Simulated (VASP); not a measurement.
# KTl2GaF6 (Fm-3m) in VASP: single point with PBEsol

Aim: the single point of KTl2GaF6 with PBEsol.

All numbers are computed with VASP 6.6.1; they aren't measurements. Logs are shortened: lines on timing, memory, paths and dates and some standing lists are left out, and cuts for length are marked.

### 1 The cell of the first run

Symmetry: Fm-3m, No. 225, cubic system. Conventional cell: a = 8.947 Å, b = 8.947 Å, c = 8.947 Å, α = 90.00°, β = 90.00°, γ = 90.00°. K (site symmetry m-3m) has 6 F at 2.55 Å within 3.4 Å. Within 4.2 Å of Tl (site symmetry -43m) lie 12 F at 3.18 Å and 4 K at 3.87 Å and 4 Ga at 3.87 Å. Within 2.6 Å of Ga (site symmetry m-3m) lie 6 F at 1.93 Å. F (site symmetry 4mm) has 1 Ga at 1.93 Å and 1 K at 2.55 Å within 2.6 Å.

### 2 Single point, PBEsol

Input file INCAR:

```
SYSTEM = KTl2GaF6
PREC = Accurate
ENCUT = 520
EDIFF = 1E-7
ISMEAR = 0
SIGMA = 0.01
LREAL = .False.
LASPH = .True.
NELM = 60
ALGO = Normal
ISIF = 2
LWAVE = .False.
LCHARG = .False.
GGA = PS
NBANDS = 56
```

Input file KPOINTS:

```
regular mesh
0
Gamma
  4 4 4
  0 0 0
```

Input file POSCAR:

```
KTl2GaF6
1.0
    0.0000000000      4.4733650000      4.4733650000
    4.4733650000      0.0000000000      4.4733650000
    4.4733650000      4.4733650000      0.0000000000
K Tl Ga F
1 2 1 6
Direct
    0.5000000000      0.5000000000      0.5000000000
    0.2500000000      0.2500000000      0.2500000000
    0.7500000000      0.7500000000      0.7500000000
    0.0000000000      0.0000000000      0.0000000000
    0.7845899999      0.2154100001      0.2154100001
    0.2154100001      0.7845899999      0.7845899999
    0.2154100001      0.7845899999      0.2154100001
    0.7845899999      0.2154100001      0.7845899999
    0.2154100001      0.2154100001      0.7845899999
    0.7845899999      0.7845899999      0.2154100001
```

Potentials or basis: VASP PAW PBE potentials, release 64 (K_sv, Tl_d, Ga_d, F).

The run is started by

```sh
cat potpaw_PBE.64/K_sv/POTCAR potpaw_PBE.64/Tl_d/POTCAR potpaw_PBE.64/Ga_d/POTCAR potpaw_PBE.64/F/POTCAR > POTCAR
mpirun -np 1 vasp_std > vasp.out
```

OUTCAR:

```text
SYSTEM = KTl2GaF6
   PREC = Accurate
   ENCUT = 520
   EDIFF = 1E-7
   ISMEAR = 0
   LREAL = .False.
   LASPH = .True.
   NELM = 60
   ISIF = 2
   GGA = PS

 ion  position               nearest neighbor table
   1  0.500  0.500  0.500-   5 2.55   6 2.55   7 2.55   8 2.55   9 2.55  10 2.55   2 3.87   2 3.87
                             2 3.87   3 3.87   3 3.87   3 3.87   3 3.87   2 3.87
   2  0.250  0.250  0.250-   1 3.87   1 3.87   1 3.87   1 3.87
   3  0.750  0.750  0.750-   1 3.87   1 3.87   1 3.87   1 3.87
   4  0.000  0.000  0.000-   5 1.93   6 1.93   7 1.93   8 1.93   9 1.93  10 1.93
   5  0.785  0.215  0.215-   4 1.93   1 2.55
   6  0.215  0.785  0.785-   4 1.93   1 2.55
   7  0.215  0.785  0.215-   4 1.93   1 2.55
   8  0.785  0.215  0.785-   4 1.93   1 2.55
   9  0.215  0.215  0.785-   4 1.93   1 2.55
  10  0.785  0.785  0.215-   4 1.93   1 2.55

  LATTYP: Found a face centered cubic cell.
 ALAT       =     8.9467300000

  Lattice vectors:

 A1 = (   0.0000000000,   4.4733650000,   4.4733650000)
 A2 = (   4.4733650000,   0.0000000000,   4.4733650000)
 A3 = (   4.4733650000,   4.4733650000,   0.0000000000)

Analysis of symmetry for initial positions (statically):
[... 33 lines left out ...]
                                     Primitive cell

  volume of cell :     179.0330

  direct lattice vectors                    reciprocal lattice vectors
     0.000000000  4.473365000  4.473365000    -0.111772681  0.111772681  0.111772681
     4.473365000  0.000000000  4.473365000     0.111772681 -0.111772681  0.111772681
     4.473365000  4.473365000  0.000000000     0.111772681  0.111772681 -0.111772681

  length of vectors
     6.326293452  6.326293452  6.326293452     0.193595963  0.193595963  0.193595963

  position of ions in fractional coordinates (direct lattice)
     0.500000000  0.500000000  0.500000000
     0.250000000  0.250000000  0.250000000
     0.750000000  0.750000000  0.750000000
     0.000000000  0.000000000  0.000000000
     0.784590000  0.215410000  0.215410000
     0.215410000  0.784590000  0.784590000
     0.215410000  0.784590000  0.215410000
     0.784590000  0.215410000  0.784590000
     0.215410000  0.215410000  0.784590000
     0.784590000  0.784590000  0.215410000

  ion indices of the primitive-cell ions
   primitive index   ion index
                 1           1
                 2           2
                 3           3
                 4           4
                 5           5
                 6           6
                 7           7
                 8           8
                 9           9
                10          10

----------------------------------------------------------------------------------------

 KPOINTS: regular mesh

Automatic generation of k-mesh.
 Grid dimensions read from file:
 generate k-points for:    4    4    4

 Generating k-lattice:

  Cartesian coordinates                     Fractional coordinates (reciprocal lattice)
    -0.027943170  0.027943170  0.027943170     0.250000000  0.000000000  0.000000000
     0.027943170 -0.027943170  0.027943170     0.000000000  0.250000000  0.000000000
     0.027943170  0.027943170 -0.027943170     0.000000000  0.000000000  0.250000000

  Length of vectors
     0.048398991  0.048398991  0.048398991

  Shift w.r.t. Gamma in fractional coordinates (k-lattice)
     0.000000000  0.000000000  0.000000000

 Subroutine IBZKPT returns following result:
 ===========================================

 Found      8 irreducible k-points:

 Following reciprocal coordinates:
            Coordinates               Weight
  0.000000  0.000000  0.000000      1.000000
  0.250000  0.000000  0.000000      8.000000
  0.500000  0.000000  0.000000      4.000000
  0.250000  0.250000  0.000000      6.000000
  0.500000  0.250000  0.000000     24.000000
 -0.250000  0.250000  0.000000     12.000000
  0.500000  0.500000  0.000000      3.000000
 -0.250000  0.500000  0.250000      6.000000
   k-points           NKPTS =      8   k-points in BZ     NKDIM =      8   number of bands    NBANDS=     56
   number of dos      NEDOS =    301   number of ions     NIONS =     10
   total plane-waves  NPLWV = 110592
   dimension x,y,z NGX =    48 NGY =   48 NGZ =   48
   dimension x,y,z NGXF=    96 NGYF=   96 NGZF=   96
   ions per type =               1   2   1   6
   NGX,Y,Z   is equivalent  to a cutoff of  12.61, 12.61, 12.61 a.u.
   NGXF,Y,Z  is equivalent  to a cutoff of  25.23, 25.23, 25.23 a.u.
 SYSTEM =  KTl2GaF6
   PREC   = accura    normal or accurate (medium, high low for compatibility)
   ISTART =      0    job   : 0-new  1-cont  2-samecut
   ICHARG =      2    charge: 1-file 2-atom 10-const
   ISPIN  =      1    spin polarized calculation?
   LNONCOLLINEAR =      F non collinear calculations
   LSORBIT =      F    spin-orbit coupling
   LASPH  =      T    aspherical Exc in radial PAW
   ENCUT  =  520.0 eV  38.22 Ry    6.18 a.u.  11.76 11.76 11.76*2*pi/ulx,y,z
   NELM   =     60;   NELMIN=  2; NELMDL= -5     # of ELM steps
   EDIFF  = 0.1E-06   stopping-criterion for ELM
   LREAL  =      F    real-space projection
   EDIFFG = 0.1E-05   stopping-criterion for IOM
   NSW    =      0    number of steps for IOM
   IBRION =     -1    ionic relax: 0-MD 1-quasi-New 2-CG
   NFREE  =      0    steps in history (QN), initial steepest desc. (CG)
   ISIF   =      2    stress and relaxation
   ISYM   =      2    0-nonsym 1-usesym 2-fastsym
   POTIM  = 0.5000    time-step for ionic-motion
   TEBEG  =    0.0;   TEEND  =   0.0 temperature during run
   PSTRESS=    0.0 pullay stress
   NELECT =      90.0000    total number of electrons
   NUPDOWN=      -1.0000    fix difference up-down
   EMIN   =  10.00;   EMAX   =-10.00  energy-range for DOS
   EFERMI =   0.00;   METHOD = LEGACY
   ISMEAR =     0;   SIGMA  =   0.01  broadening in eV -4-tet -1-fermi 0-gaus
   EFERMI_NEDOS =   21; number of points for ismear=-14 and -15
   IALGO  =     38    algorithm
   IMIX   =      4    mixing-type and parameters
     AMIX     =   0.40;   BMIX     =  1.00
     AMIX_MAG =   1.60;   BMIX_MAG =  1.00
  volume/ion in A,a.u.               =      17.90       120.82
  Fermi-wavevector in a.u.,A,eV,Ry     =   1.301701  2.459859 23.054069  1.694426
  Thomas-Fermi vector in A             =   2.432818
   LORBIT       =      0    0 simple, 1 ext, 2 COOP (PROOUT), +10 PAW based schemes
   GGA     = PS    functional components
   LHFCALC =     F    Hartree Fock is set to
   AEXX    =    0.0000 exact exchange contribution
   IVDW    =     0    specifies the selected vdW correction
   LEPSILON=     F    determine dielectric tensor
   LRPA    =     F    only Hartree local field effects (RPA)
 non-spin polarized calculation
 Gauss-broadening in eV      SIGMA  =   0.01
  energy-cutoff  :      520.00
  volume of cell :      179.03
 maximum number of plane-waves:      4909
   NGX = 23   NGY = 23   NGZ = 23

 number of electron      90.0000002 magnetization

 Free energy of the ion-electron system (eV)
  ---------------------------------------------------
  ext. energy  EPLUGINS =         0.00000000
  ---------------------------------------------------
  free energy    TOTEN  =       -44.85036470 eV

  energy without entropy =      -44.85036470  energy(sigma->0) =      -44.85036470

 E-fermi :  -0.5348     XC(G=0):  -9.3223

 val. band max:       -0.6673635022   @ k =   0.5000   0.5000   0.0000
 cond. band min:       3.7871331740   @ k =   0.5000   0.5000   0.0000
 fundamental gap:      4.4544966762
 Fermi energy:        -0.5347928542

 k-point     1 :       0.0000    0.0000    0.0000
  band No.  band energies     occupation
      1     -26.4466      2.00000
      2     -21.1276      2.00000
      3     -20.6380      2.00000
      4     -20.6380      2.00000
      5     -20.6380      2.00000
      6     -20.5374      2.00000
[... 48 lines left out ...]
     55      10.2321      0.00000
     56      10.2346      0.00000

 k-point     2 :       0.2500    0.0000    0.0000
  band No.  band energies     occupation
      1     -26.4463      2.00000
      2     -21.1331      2.00000
      3     -20.6305      2.00000
      4     -20.6292      2.00000
      5     -20.6292      2.00000
      6     -20.5456      2.00000
[... 48 lines left out ...]
     55      10.2035      0.00000
     56      11.2797      0.00000

 k-point     3 :       0.5000    0.0000    0.0000
  band No.  band energies     occupation
      1     -26.4459      2.00000
      2     -21.1388      2.00000
      3     -20.6233      2.00000
      4     -20.6184      2.00000
      5     -20.6184      2.00000
      6     -20.5561      2.00000
[... 48 lines left out ...]
     55      10.3370      0.00000
     56      11.4223      0.00000

 k-point     4 :       0.2500    0.2500    0.0000
  band No.  band energies     occupation
      1     -26.4462      2.00000
      2     -21.1291      2.00000
      3     -20.6386      2.00000
      4     -20.6386      2.00000
      5     -20.6210      2.00000
      6     -20.5506      2.00000
[... 48 lines left out ...]
     55      10.4114      0.00000
     56      10.6917      0.00000

 k-point     5 :       0.5000    0.2500    0.0000
  band No.  band energies     occupation
      1     -26.4459      2.00000
      2     -21.1292      2.00000
      3     -20.6340      2.00000
      4     -20.6303      2.00000
      5     -20.6300      2.00000
      6     -20.5458      2.00000
[... 48 lines left out ...]
     55      10.6519      0.00000
     56      10.9317      0.00000

 k-point     6 :      -0.2500    0.2500    0.0000
  band No.  band energies     occupation
      1     -26.4460      2.00000
      2     -21.1330      2.00000
      3     -20.6403      2.00000
      4     -20.6219      2.00000
      5     -20.6185      2.00000
      6     -20.5564      2.00000
[... 48 lines left out ...]
     55      10.7909      0.00000
     56      10.9006      0.00000

 k-point     7 :       0.5000    0.5000    0.0000
  band No.  band energies     occupation
      1     -26.4458      2.00000
      2     -21.1190      2.00000
      3     -20.6444      2.00000
      4     -20.6394      2.00000
      5     -20.6394      2.00000
      6     -20.5372      2.00000
[... 48 lines left out ...]
     55      11.0031      0.00000
     56      11.0031      0.00000

 k-point     8 :      -0.2500    0.5000    0.2500
  band No.  band energies     occupation
      1     -26.4458      2.00000
      2     -21.1250      2.00000
      3     -20.6419      2.00000
      4     -20.6419      2.00000
      5     -20.6193      2.00000
      6     -20.5480      2.00000
[... 48 lines left out ...]
     55      10.9482      0.00000
     56      11.0232      0.00000

------------------------ aborting loop because EDIFF is reached ----------------------------------------

  FORCE on cell =-STRESS in cart. coord.  units (eV):
  Direction    XX          YY          ZZ          XY          YZ          ZX
  --------------------------------------------------------------------------------------
  -------------------------------------------------------------------------------------
  Total       -2.9662494     -2.9662494     -2.9662494      0.0000000      0.0000000      0.0000000
  in kB      -26.5451537    -26.5451537    -26.5451537      0.0000000      0.0000000      0.0000000
  external PRESSURE =     -26.5451537 kB  Pullay stress =       0.0000000 kB

 VOLUME and BASIS-vectors are now :
 -----------------------------------------------------------------------------
  energy-cutoff  :      520.00
  volume of cell :      179.03
      direct lattice vectors                 reciprocal lattice vectors
     0.000000000  4.473365000  4.473365000    -0.111772681  0.111772681  0.111772681
     4.473365000  0.000000000  4.473365000     0.111772681 -0.111772681  0.111772681
     4.473365000  4.473365000  0.000000000     0.111772681  0.111772681 -0.111772681

 POSITION                                       TOTAL-FORCE (eV/Angst)
 -----------------------------------------------------------------------------------
      4.47337      4.47337      4.47337        -0.000000      0.000000      0.000000
      2.23668      2.23668      2.23668         0.000000      0.000000      0.000000
      6.71005      6.71005      6.71005        -0.000000     -0.000000      0.000000
      0.00000      0.00000      0.00000        -0.000000      0.000000      0.000000
      1.92722      4.47337      4.47337        -0.151450      0.000000      0.000000
      7.01951      4.47337      4.47337         0.151450      0.000000      0.000000
      4.47337      1.92722      4.47337         0.000000     -0.151450      0.000000
      4.47337      7.01951      4.47337         0.000000      0.151450      0.000000
      4.47337      4.47337      1.92722         0.000000      0.000000     -0.151450
      4.47337      4.47337      7.01951         0.000000      0.000000      0.151450
 -----------------------------------------------------------------------------------
    total drift:                               -0.000000     -0.000000     -0.000000

  FREE ENERGIE OF THE ION-ELECTRON SYSTEM (eV)
  ---------------------------------------------------
  free  energy   TOTEN  =       -44.8503646981 eV

  energy  without entropy=      -44.8503646981  energy(sigma->0) =      -44.85036470
```

Wall time 2.1 min (1 thread of Intel Xeon Platinum 8259CL at 2.50GHz (Skylake/Cascade Lake), shared host); peak memory 0.36 GiB.

Results:

| Property | Result |
| --- | --- |
| Free energy | -44.8504 eV |
| Pressure | -2.7 GPa |
| Largest force | 0.151 eV/Å |
| Band gap on the k mesh | 4.45 eV, direct |

Forces on the atoms (eV/Å):
```
K    0.000  0.000  0.000
Tl   0.000  0.000  0.000
Tl   0.000  0.000  0.000
Ga   0.000  0.000  0.000
F   -0.151  0.000  0.000
F    0.151  0.000  0.000
F    0.000 -0.151  0.000
F    0.000  0.151  0.000
F    0.000  0.000 -0.151
F    0.000  0.000  0.151
```

Levels at points of the mesh, in eV from the valence-band top:
| k point | band 41 | band 42 | band 43 | band 44 | band 45 | band 46 | band 47 | band 48 | band 49 | band 50 |
| --- | --- | --- | --- | --- | --- | --- | --- | --- | --- | --- |
| (0.00, 0.00, 0.00) | -1.07 | -1.07 | -0.55 | -0.55 | -0.55 | 6.27 | 6.27 | 6.27 | 7.24 | 7.76 |
| (0.50, 0.00, 0.00) | -0.64 | -0.64 | -0.63 | -0.57 | -0.20 | 5.67 | 5.73 | 6.51 | 6.51 | 6.60 |
| (0.50, 0.50, 0.00) | -0.80 | -0.80 | -0.54 | -0.30 | 0.00 | 4.45 | 5.61 | 5.61 | 7.40 | 7.40 |

Caveat: the PAW data sets were made with another functional, which shifts forces and pressure a little; spin-orbit coupling is left out, which moves the levels of the heavy elements. A hybrid or GW would open this gap; PBEsol tends to underestimate it.
